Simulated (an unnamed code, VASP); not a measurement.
# Cross-check of Al36Ga12N47 (V_N2) between VASP and the unnamed code

One calculation is typed for both programs; each brings its own data sets. How far apart do they land? Of the first pair: The cell is taken from a series of runs on this material, whose earlier steps may have relaxed, scaled, displaced or heated it; both programs get it as it stands.

Method: plane waves, with VASP 6.6.1 beside it; PBEsol, in the unnamed code.

**1. The structure**

The cell holds 95 atoms: 36 Al, 12 Ga and 47 N. Its edges and angles: a = 10.087 Å, b = 9.390 Å, c = 10.836 Å, α = 90.0°, β = 90.0°, γ = 90.0°. It derives from Al3GaN4 (Al3GaN4 (Pm)). Nearest the centre at fractional (0.313, 0.500, 0.420): Ga41 at 1.88 Å, Ga39 at 1.88 Å, Al10 at 1.95 Å, Al26 at 2.04 Å, N71 at 3.04 Å, N63 at 3.04 Å, N85 at 3.04 Å, N88 at 3.05 Å. The cell carries charge +1.

**2. The unnamed code: single point, PBEsol, pair 1**

The unnamed code runs on its default PAW (the set named soft_2) files.

A single point takes one fixed geometry, so differences don't come from the geometry; what else differs is listed under the comparison.

File input.yaml:

```yaml
crystal:
  checkpoint: "../qp1.relax.run"
  host: checkpoint
total_charge: 1
basis:
  ecutwfc: 420
  xc_grid: 2
hamiltonian:
  xc: pbesol
kpoints:
  mp_grid: { grid: [2, 2, 2], shift: [0.5, 0.5, 0.5] }
scf:
  occupations: { method: fermi_dirac, width: 0.01 }
  max_iter: 60
output:
  forces: true
  eigenvalues: true
  charged_corrections:
    epsilon: [4.99, 4.79, 4.8]
    static_epsilon: [9.98, 8.63, 8.67]
    defect_position: [0.312562, 0.5, 0.420097]
  eigenstates: { localisation: true }
  populations: true
  band_densities: [{ bands: [v1, v1] }, { bands: [c1, c1] }]
  write_density: true
  write_potential: true
  volumetric_format: npy
  elf: true
checkpoint:
  read: "../qp1.relax.run"
  write: "../qp1.point.run"
  compress: false
  write_wavefunctions: false
  write_every: 100000
```

The run is started by

```console
$ dft run input.yaml --threads 4 --pin off --max-ram 7536MiB --backend cpu --events-out ev --progress --plain --runs-dir out
```

Numbers of over 12 decimals in the logs are rounded to 6 here.

Output:

```text
crystal.checkpoint: the structure is that of <dir>, a `relax` run, at its step 5: its result, under pbesol at a charge of 1 e; 95 atoms read, 0 with a starting moment; crystal.structure_sha256 for this input is
Engine: dft, aarch64-unknown-linux-gnu
Pseudopotentials: kind: paw
Pseudopotential: Al, paw, valence charge 3, recommended cutoff 420 eV (normal), Al.paw
Pseudopotential: Ga, paw, valence charge 13, recommended cutoff 420 eV (normal), Ga.paw
Pseudopotential: N, paw, valence charge 5, recommended cutoff 420 eV (normal), N.paw
Functional definition: PBEsol
  exchange = pbesol_x
  correlation = pbesol_c
Crystal: 95 atoms, lattice volume = 1026.364 Å³
Basis set: ecut = 420 eV, 20007 PW (Γ), exchange–correlation on 144×128×150 points (8 copies of the dense FFT grid, shifted against one another)
Bands: 344, of which v1, the nominal top of the filled ones, is band 249 counted from 1 (248 counted from 0)
Symmetry: 1 space group operations
Space group: P1 (ITA 1), of the structure as read, at distance tolerance 1.0e-4 Å
k-points: 4 of 8 (time reversal used)
Non-local potential: Al, projectors of the file, l = 0: 2, l = 1: 2, l = 2: 1
Non-local potential: Ga, projectors of the file, l = 0: 2, l = 1: 2, l = 2: 3, l = 3: 1
Non-local potential: N, projectors of the file, l = 0: 2, l = 1: 2, l = 2: 1
PAW form: soft (Blöchl's): semilocal exchange-correlation on the pseudo side does not see the compensation charge
PAW frozen core: Al, regenerated for the run's functional, and the local potential with it (the file was generated under x = pbe(κ = 0.804, μ = 0.219515), c = pbe(β = 0.066725))
PAW frozen core: Ga, regenerated for the run's functional, and the local potential with it (the file was generated under x = pbe(κ = 0.804, μ = 0.219515), c = pbe(β = 0.066725))
PAW frozen core: N, regenerated for the run's functional, and the local potential with it (the file was generated under x = pbe(κ = 0.804, μ = 0.219515), c = pbe(β = 0.066725))
PAW one-centre angular grid: Al, 110 points (default); XC on 64 Gauss nodes
PAW one-centre angular grid: Ga, 590 points (default); XC on 64 Gauss nodes
PAW one-centre angular grid: N, 110 points (default); XC on 64 Gauss nodes
Initial density: read from a saved state, or passed on in memory by an earlier SCF of this step, an earlier step, the calling program or the single point that the run made first
Stability of the state it starts from, as read at its close in the unpolarized treatment: not read negative (Ritz values of 1 − χ₀K, real part plus size of imaginary part, from 1.1 to 1.5, by its mixing steps under no symmetry)
Initial wavefunctions: pseudopotential atomic-orbital guess — the wavefunctions supplied were not used: k-point sampling differs
Functional: x = pbesol(κ = 0.804, μ = 0.123457), c = pbesol(β = 0.046)
iter 1 solved again at ethr=5.99e-8 eV; its pass at ethr=3.10e-3 eV (dr2=2.98e-4 eV) is discarded
SCF iter   1: F=—  HF=-81715.754951 eV  |F-HF|=—  |Δ(HF+E_count)|=         —  Δρ=1.53e-4  dr2=1.21e-4  ethr=5.99e-8  ⟨swp⟩=8.0  Hψ=10243  notcnv=0
preconditioner: auto → Resta (q_TF=auto, 2.418 Å⁻¹)  ε∞=4.2  [insulator: Δε(μ)=3.222 eV  Ē_g=14.525 eV  σ=0.010 eV  W_gap=1.00  n_scr=252 (ndim 8)  ℏωp=25.9 eV  f_vac=0.000  D(μ)=0.00/eV (n_scr^D=0)  ε∞_Penn≈4.2]
SCF iter   2: F=—  HF=-81715.754929 eV  |F-HF|=—  |Δ(HF+E_count)|=   2.17e-5  Δρ=7.54e-5  dr2=3.06e-5  ethr=2.42e-8  ⟨swp⟩=1.0  Hψ=1376  notcnv=0
SCF iter   3: F=—  HF=-81715.752187 eV  |F-HF|=—  |Δ(HF+E_count)|=   2.74e-3  Δρ=8.51e-6  dr2=7.24e-7  ethr=6.15e-9  ⟨swp⟩=2.0  Hψ=2372  notcnv=0
SCF iter   4: F=—  HF=-81715.752187 eV  |F-HF|=—  |Δ(HF+E_count)|=   1.11e-8  Δρ=4.25e-6  dr2=1.33e-7  ethr=1.45e-10  ⟨swp⟩=2.0  Hψ=2364  notcnv=0
iter 5 did not close the SCF: its close was put off for the readings that it lacked (scf_convergence_deferred on its scf_iter line)
SCF iter   5: F=-81715.752186 eV  HF=-81715.752187 eV  |F-HF|=2.07e-8  |Δ(HF+E_count)|=   8.83e-8  Δρ=1.29e-6  dr2=1.62e-8  ethr=2.67e-11  ⟨swp⟩=2.0  Hψ=2368  notcnv=0
SCF iter   6: F=-81715.752187 eV  HF=-81715.752187 eV  |F-HF|=3.49e-10  |Δ(HF+E_count)|=   7.06e-9  Δρ=3.66e-7  dr2=1.72e-9  ethr=3.25e-12  ⟨swp⟩=6.5  Hψ=7273  notcnv=0
SCF 1 converged in 6 iterations: F = -81715.752187 eV  dr2 = 1.72e-9
  greatest PAW one-centre occupation: 0.995 electrons in one spin orbital (limit 2), on the Ga atom at site 66 (counted from 0), in its partial waves of l = 2
SCF converged after 6 iterations
Free energy (F): -81715.752187 eV
Harris-Foulkes:  -81715.752187 eV  (|F-HF|=3.49e-10)
Internal energy: -81715.752187 eV  (E = F + TS)
E sigma→0 (E₀):  -81715.752187 eV
Fermi energy:    9.351638 eV
--- Per-component energies (eV) ---
  E_band       = 220.503595
  E_kinetic    = 8520.447785
  E_local      = -37864.066063  (includes V_loc(G=0)·N_el)
  E_nonlocal   = 7659.866226
[...]
k-point 3: bands = [... 245 lower, 7.2508, 7.3925, 7.4516, 7.7399, 10.9633, 11.2303, 11.4296, 12.1482, ... 91 higher]
--- Löwdin populations: 95 sites ---
  site symbol       q [e]
     0     Al      1.9086
     1     Al      1.9054
     2     Al      1.9151
     3     Ga     12.2731
     4      N      5.9291
     5      N      5.9988
     6      N      5.8464
     7      N      5.9299
     8     Al      1.9088
     9     Al      1.9057
    10     Al      1.9144
    11     Ga     12.2723
    12      N      5.9297
    13      N      6.0006
    14      N      5.8581
    15      N      5.9302
    16     Al      1.9089
    17     Al      1.9174
    18     Al      1.9147
    19     Ga     12.4693
    20      N      5.9151
    21      N      6.0001
    22      N      5.9168
    23     Al      2.0241
[...]
87     Al      1.9071
    88     Al      1.9065
    89     Al      1.9120
    90     Ga     12.2724
    91      N      5.9314
    92      N      6.0003
    93      N      5.8621
    94      N      5.9320
  spilling = 0.005440 (of n_electrons = 498.000000)
--- Band densities, each state counted as filled ---
  window                                       electrons  max residual (eV)  cut levels
  bands: [v1, v1]                               2.000000             2.1e-9           0
  bands: [c1, c1]                               2.000000             1.0e-5           0
```

It took 2.4 min on 4 threads of Arm Neoverse V1, shared host; peak memory 5.7 GiB.

**3. VASP: single point, PBEsol, pair 1**

The same cell, functional, mesh and smearing now go to VASP, with its own data sets.

Lines of VASP's logs that name or quote its potential files are left out.

File INCAR:

```
SYSTEM = Al36Ga12N47
PREC = Accurate
ENCUT = 520
EDIFF = 1E-06
NELM = 120
ISMEAR = -1
SIGMA = 0.01
LREAL = Auto
ALGO = Normal
GGA = PS
NELECT = 498
NBANDS = 320
LORBIT = 11
LWAVE = .FALSE.
LCHARG = .FALSE.
ISIF = 2
ISYM = 0
LASPH = .TRUE.
GGA_COMPAT = .FALSE.
EFERMI = MIDGAP
KPAR = 4
```

File POSCAR:

```
Al36Ga12N47
1.0
   10.0869203595      0.0000000000      0.0002527838
    0.0000000000      9.3901567821      0.0000000000
   -0.0064481587      0.0000000000     10.8360190400
Al Ga N
36 12 47
Direct
    0.2498273809      0.1666407008      0.0840533225
    0.0008684324      0.1663002456      0.4174300482
[... 1 atom line left out ...]
    0.2491378106      0.1659257693      0.5834868499
[... 2 atom lines left out ...]
    0.2496320534      0.4998334643      0.0829220547
    0.9982448339      0.4998768845      0.4169271435
    0.0009826971      0.3334108098      0.1651073482
    0.2461251874      0.4997312784      0.5890171742
[... 1 atom line left out ...]
    0.9993380755      0.3320184838      0.6659084296
    0.2497960758      0.8331439508      0.0842177141
    0.0009563303      0.8335457467      0.4173946236
    0.0009583971      0.6663302234      0.1651124814
    0.2491788047      0.8335990083      0.5832538946
[... 1 atom line left out ...]
    0.9993944227      0.6677131295      0.6659005772
[... 1 atom line left out ...]
    0.5002125077      0.1659063535      0.4175239990
[... 5 atom lines left out ...]
    0.5145227334      0.4997922047      0.4156146631
    0.5004407257      0.3332711183      0.1642529844
    0.7503905608      0.4997846920      0.5841855830
[... 1 atom line left out ...]
    0.5005043121      0.3319934488      0.6656520081
[... 1 atom line left out ...]
    0.5000756662      0.8337061418      0.4173600130
    0.5004876798      0.6663683655      0.1642829671
[... 2 atom lines left out ...]
    0.5004619585      0.6676148558      0.6656139127
    0.2492120877      0.0000729637      0.3319858434
[... 1 atom line left out ...]
    0.2504772096      0.3393530976      0.3346110290
    0.2490705470      0.3330685775      0.8334817013
    0.2503259278      0.6603752804      0.3344033997
    0.2490707449      0.6666474156      0.8335712695
[... 2 atom lines left out ...]
    0.7512233356      0.3318313961      0.3319342666
[... 1 atom line left out ...]
    0.7512735418      0.6677896685      0.3319554757
[... 3 atom lines left out ...]
    0.3121783560      0.1695086822      0.4200483038
[... 2 atom lines left out ...]
    0.0608333188      0.1664692042      0.5834285950
[... 2 atom lines left out ...]
    0.0563027213      0.3344837393      0.3335919111
    0.0612231302      0.4998856953      0.0829659897
    0.3115048043      0.3345691585      0.1645176937
[... 1 atom line left out ...]
    0.0604599586      0.4998615673      0.5825391020
[... 1 atom line left out ...]
    0.3114783792      0.3337329374      0.6611065885
    0.0563114456      0.6652767115      0.3336189712
[... 1 atom line left out ...]
    0.3118872811      0.8300891168      0.4193450449
    0.3115090055      0.6650695700      0.1646165539
[... 1 atom line left out ...]
    0.0608812432      0.8332474935      0.5834094290
[... 1 atom line left out ...]
    0.3114124944      0.6657992239      0.6610847951
[... 5 atom lines left out ...]
    0.5610167207      0.1664904365      0.5830249382
[... 2 atom lines left out ...]
    0.5545531695      0.3327386467      0.3323148628
    0.5612843569      0.4998207363      0.0830003949
[... 3 atom lines left out ...]
    0.5588399198      0.4997755106      0.5824615663
[... 2 atom lines left out ...]
    0.5546289201      0.6668182358      0.3323326050
[... 4 atom lines left out ...]
    0.5609447684      0.8331007477      0.5828722410
[... 1 atom line left out ...]
    0.8108018488      0.6662940816      0.6627052880
```

File KPOINTS:

```
Points of the shifted mesh
8
Reciprocal
 0.2500000000  0.2500000000  0.2500000000 1
 0.2500000000  0.2500000000  0.7500000000 1
 0.2500000000  0.7500000000  0.2500000000 1
 0.2500000000  0.7500000000  0.7500000000 1
 0.7500000000  0.2500000000  0.2500000000 1
 0.7500000000  0.2500000000  0.7500000000 1
 0.7500000000  0.7500000000  0.2500000000 1
 0.7500000000  0.7500000000  0.7500000000 1
```

Potentials, in the order of the species: Al, Ga_d and N (PBE family, release 64).

The run is started by

```console
$ mpirun -np 8 vasp_std
```

Output:

```text
[banner, memory and clock lines left out]
running    8 mpi-ranks, on    1 nodes
[...]
|                                                                             |
|           W    W    AA    RRRRR   N    N  II  N    N   GGGG   !!!           |
|           W    W   A  A   R    R  NN   N  II  NN   N  G    G  !!!           |
|           W    W  A    A  R    R  N N  N  II  N N  N  G       !!!           |
|           W WW W  AAAAAA  RRRRR   N  N N  II  N  N N  G  GGG   !            |
|           WW  WW  A    A  R   R   N   NN  II  N   NN  G    G                |
|           W    W  A    A  R    R  N    N  II  N    N   GGGG   !!!           |
|                                                                             |
|     For optimal performance we recommend to set                             |
|       NCORE = 2 up to number-of-cores-per-socket                            |
|     NCORE specifies how many cores store one orbital (NPAR=cpu/NCORE).      |
|     This setting can greatly improve the performance of VASP for DFT.       |
[...]
DAV:   5    -0.818178416051E+03   -0.10813E+02   -0.10740E+02  7784   0.231E+01BRMIX: very serious problems
 the old and the new charge density differ
 old charge density:   499.00000 new  498.00000
BRMIX: very serious problems
 the old and the new charge density differ
 old charge density:   499.00000 new  498.00000
BRMIX: very serious problems
 the old and the new charge density differ
 old charge density:   499.00000 new  498.00000
BRMIX: very serious problems
 the old and the new charge density differ
 old charge density:   499.00000 new  498.00000
    0.549E+01
DAV:   6    -0.715716678673E+03    0.10246E+03   -0.36252E+02  9184   0.585E+01    0.188E+01
DAV:   7    -0.717080472063E+03   -0.13638E+01   -0.38888E+01  6112   0.129E+01    0.131E+01
DAV:   8    -0.716491039751E+03    0.58943E+00   -0.58111E+00  8256   0.115E+01    0.270E+00
DAV:   9    -0.716270841903E+03    0.22020E+00   -0.13133E+00  8800   0.783E+00    0.105E+00
[...]
DAV:  16    -0.716293230362E+03    0.13471E-05   -0.51010E-05  7432   0.395E-02    0.119E-02
DAV:  17    -0.716293230393E+03   -0.30741E-07   -0.35958E-05  8064   0.336E-02    0.532E-03
DAV:  18    -0.716293230639E+03   -0.24676E-06   -0.80332E-06  4456   0.974E-03
   1 F= -.71629323E+03 E0= -.71629323E+03  d E =0.000000E+00
```

OUTCAR, selected parts (step 3):

```text
  FREE ENERGIE OF THE ION-ELECTRON SYSTEM (eV)
  ---------------------------------------------------
  free  energy   TOTEN  =      -716.2932306394 eV

  energy  without entropy=     -716.2932306394  energy(sigma->0) =     -716.29323064
```

The run ends at a pressure of -2.01 GPa, with forces up to 0.070 eV/Å.

**4. Differences**

Known differences besides the potentials themselves: the cutoff is 420 eV in the unnamed code and 520 eV in VASP (PREC = Accurate, projectors in real space); the unnamed code makes its cores anew for this functional, VASP keeps those of its PBE data sets. Total energies have different zeros and are not compared.

Compared:

```tsv
quantity	unnamed code	VASP	difference
gap on the k mesh (eV)	3.222	3.223	-0.001
```

The largest component of a force difference here is 17 meV/Å. A gap on the mesh is an upper bound, since the band edges may lie between its points. The cell carries a charge of +1 e against a uniform background, so its pressure also hangs on how the neutralising background is counted, and in a defect's cell a gap may be the spacing between its levels.

**5. The unnamed code: relaxation, PBEsol**

The two programs are compared at the cell with which this relaxation starts, whose forces are those of its first step.

The structure compared here is the start of the unnamed-code relaxation; VASP solves that cell, so the two are compared at the walk's first step.

File input.yaml:

```yaml
crystal:
  lattice:
    - [5.04346018, 0.0, 0.00012639]
    - [0.0, 3.13005226, 0.0]
    - [-0.00322408, 0.0, 5.41800952]
  atoms:
    - { symbol: Al, position: [0.50022857, 0.5, 0.16733093] }
    - { symbol: Al, position: [0.00091951, 0.5, 0.83480524] }
    - { symbol: Al, position: [0.00108727, 0.0, 0.33169215] }
    - { symbol: Ga, position: [0.49941951, 0.0, 0.66620202] }
    - { symbol: "N", position: [0.11117457, 0.0, 0.66632662] }
    - { symbol: "N", position: [0.12245535, 0.5, 0.16715505] }
    - { symbol: "N", position: [0.6251239, 0.5, 0.84019356] }
    - { symbol: "N", position: [0.62319033, 0.0, 0.32629544] }
  supercell: [2, 3, 2]
  defects: [{ vacancy: 22 }]
total_charge: 2
basis:
  ecutwfc: 420
  xc_grid: 2
hamiltonian:
  xc: pbesol
kpoints:
  mp_grid: { grid: [1, 1, 1], shift: [0.25, 0.25, 0.25] }
magnetization:
  spin_polarized: true
  initial_magnetization: 1
  spin_locking: { lock_magnetization: hard }
scf:
  occupations: { method: fixed }
  max_iter: 60
output:
  forces: true
  charged_corrections: { epsilon: [4.99, 4.79, 4.8], static_epsilon: [9.98, 8.63, 8.67] }
relax:
  f_tol: 0.02
  max_steps: 80
  random_displacement: { amplitude: 0.05, seed: 1142 }
checkpoint:
  write: "../qp2_M1.relax.run"
  compress: false
  write_wavefunctions: true
  write_every: 100000
```

The run is started by

```console
$ dft run input.yaml --threads 4 --pin off --max-ram 7536MiB --backend cpu --events-out ev --progress --plain --runs-dir out
```

Output:

```text
[...]
Crystal: 95 atoms, lattice volume = 1026.364 Å³
Basis set: ecut = 420 eV, 20007 PW (Γ), exchange–correlation on 144×128×150 points (8 copies of the dense FFT grid, shifted against one another)
Bands: 344, of which v1, the nominal top of the filled ones, is band 249 counted from 1 (248 counted from 0)
Symmetry: 1 space group operations
k-points: 1
[...]
Starting moments: Σ|m| = 1 μB on 95 of 95 sites
[...]
- { symbol: Al, position: [0.501025, 0.666621, 0.164569] }
    - { symbol: Ga, position: [0.752844, 0.670170, 0.331365] }
[...]
- { symbol: Al, position: [0.749202, 0.833829, 0.584614] }
    - { symbol: Al, position: [0.500936, 0.833627, 0.917470] }
    - { symbol: Al, position: [0.500794, 0.667967, 0.666866] }
    - { symbol: Ga, position: [0.748851, 0.666961, 0.834488] }
    - { symbol: N, position: [0.554870, 0.666566, 0.833290] }
    - { symbol: N, position: [0.560318, 0.833100, 0.583717] }
    - { symbol: N, position: [0.812206, 0.833406, 0.920386] }
    - { symbol: N, position: [0.810656, 0.667190, 0.664096] }
```

It took 4.5 min on 4 threads of Arm Neoverse V1, shared host; peak memory 3.8 GiB.

[end of part 1 of 2]

[Lines on the potential files, build, host, timing and source positions are cut from VASP's logs without a mark.]

[Logs are printed without paths, hosts, clocks, repeated set-up lines and the standing remarks that a program may print on its own settings, such as how far it seeks lower states.]

[Hosts, paths, dates, database ids (printed as entryN), source tags and the programs' standing remarks are cut or masked in the printed files.]

[VASP runs that did not converge can be left out without a line of their own.]
